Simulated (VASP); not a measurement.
# Settings for CdTe: self-consistent run

CdTe, F-43m (no. 216), 2 atoms in the cell. R2SCANh; PAW potentials Te, Cd (PBE set). VASP 6.6.1.

Wanted: levels at the zone centre within 0.05 eV.

What the run is for: levels; Accuracy asked: screening.

Levels at the zone centre: counted from the valence top at that point.

POSCAR:
```
CdTe
1.0
    0.0000000000      3.2050000000      3.2050000000
    3.2050000000      0.0000000000      3.2050000000
    3.2050000000      3.2050000000      0.0000000000
Te Cd
1 1
Direct
    0.7500000000      0.7500000000      0.7500000000
    0.0000000000      0.0000000000      0.0000000000
```

The series start from Plane-wave cutoff (eV): 360; k-point mesh: 4 × 4 × 4; FFT grid for exact exchange (PRECFOCK): Normal; Reduction of the exchange mesh (NKRED): 1; Precision mode (PREC): Accurate; Electronic threshold (eV): 1e-6; Bands in all (NBANDS): 19; Aspherical gradient terms in the spheres (LASPH): yes; Electronic algorithm: ALGO=Normal; Treatment of q = 0 in exact exchange (HFRCUT): HFRCUT=0. Each series keeps the choices made before it, and each single choice may use up half of a tolerance. Times cover all steps of a run.

## Plane-wave cutoff (eV)

| Plane-wave cutoff (eV) | Levels at the zone centre, largest deviation (eV) | Time (s) |
|---|---|---|
| 280 | 0.007 | 162 |
| 320 | 0.007 | 160 |
| 360 | 0.004 | 187 |
| 410 | 0.001 | 196 |
| 500 | 0.000 | 390 |
| 620 (reference) | 0.000 | 394 |

## k-point mesh

| k-point mesh | Levels at the zone centre, largest deviation (eV) | Time (s) |
|---|---|---|
| 2 × 2 × 2 | 0.089 | 17 |
| 4 × 4 × 4 | 0.030 | 162 |
| 6 × 6 × 6 (reference) | 0.000 | 899 |

## FFT grid for exact exchange (PRECFOCK)

| FFT grid for exact exchange (PRECFOCK) | Levels at the zone centre, largest deviation (eV) | Time (s) |
|---|---|---|
| Fast | 0.000 | 301 |
| Normal | 0.000 | 899 |
| Accurate (reference) | 0.000 | 2596 |

## Reduction of the exchange mesh (NKRED)

| Reduction of the exchange mesh (NKRED) | Levels at the zone centre, largest deviation (eV) | Time (s) |
|---|---|---|
| 2 | 0.093 | 73 |
| 1 (reference) | 0.000 | 301 |

## Precision mode (PREC)

| Precision mode (PREC) | Levels at the zone centre, largest deviation (eV) | Time (s) |
|---|---|---|
| Low | 0.002 | 346 |
| Normal | 0.000 | 362 |
| Accurate (reference) | 0.000 | 301 |

## Question

The rows run from the loosest to the tightest. For each series: choose the loosest value from which every tighter one stays within half of the tolerance.

## Answer

- Plane-wave cutoff (eV): 280
- k-point mesh: 6 × 6 × 6, the tightest run, since the next looser one is off by more than half of the tolerance (convergence isn't shown beyond it)
- FFT grid for exact exchange (PRECFOCK): Fast
- Reduction of the exchange mesh (NKRED): 1, the tightest run, since the next looser one is off by more than half of the tolerance (convergence isn't shown beyond it)
- Precision mode (PREC): Low

A joint check of all choices isn't shown.

## The input

INCAR.step1:
```
SYSTEM = CdTe
ISMEAR = 0
SIGMA = 0.03
LWAVE = .True.
LCHARG = .False.
ISIF = 2
PREC = Low
LASPH = .True.
LREAL = .False.
ALGO = Normal
EDIFF = 1E-5
NELM = 120
GGA_COMPAT = .False.
ENCUT = 280
EFERMI = MIDGAP
GGA = PE
NBANDS = 19
```

INCAR.step2, as INCAR.step1 but for:
```
- LWAVE = .True.
- EDIFF = 1E-5
- GGA = PE
+ METAGGA = R2SCAN
+ LHFCALC = .True.
+ AEXX = 0.1
+ LWAVE = .False.
+ EDIFF = 1E-6
+ LMIXTAU = .True.
+ PRECFOCK = Fast
+ ISTART = 1
+ HFRCUT = 0
```

KPOINTS:
```
Automatic mesh
0
Gamma
  6 6 6
  0 0 0
```

Commands (each step's output is kept before the next begins):
```
cat potpaw_PBE.64/Te/POTCAR potpaw_PBE.64/Cd/POTCAR > POTCAR
cp INCAR.step1 INCAR
mpirun -np 1 vasp_std > vasp.out
cp INCAR.step2 INCAR
mpirun -np 1 vasp_std > vasp.out
```

The chosen input took VASP 6.6.1 346 s on 1 core (Intel Xeon 6975P-C (Granite Rapids)), a shared host.

## An input that fails: an algorithm that hybrids lack

It ran out of time.

Changes against the starting input:
```
(step 2)
- ALGO = Normal
- NELM = 120
+ ALGO = VeryFast
+ NELM = 83
```
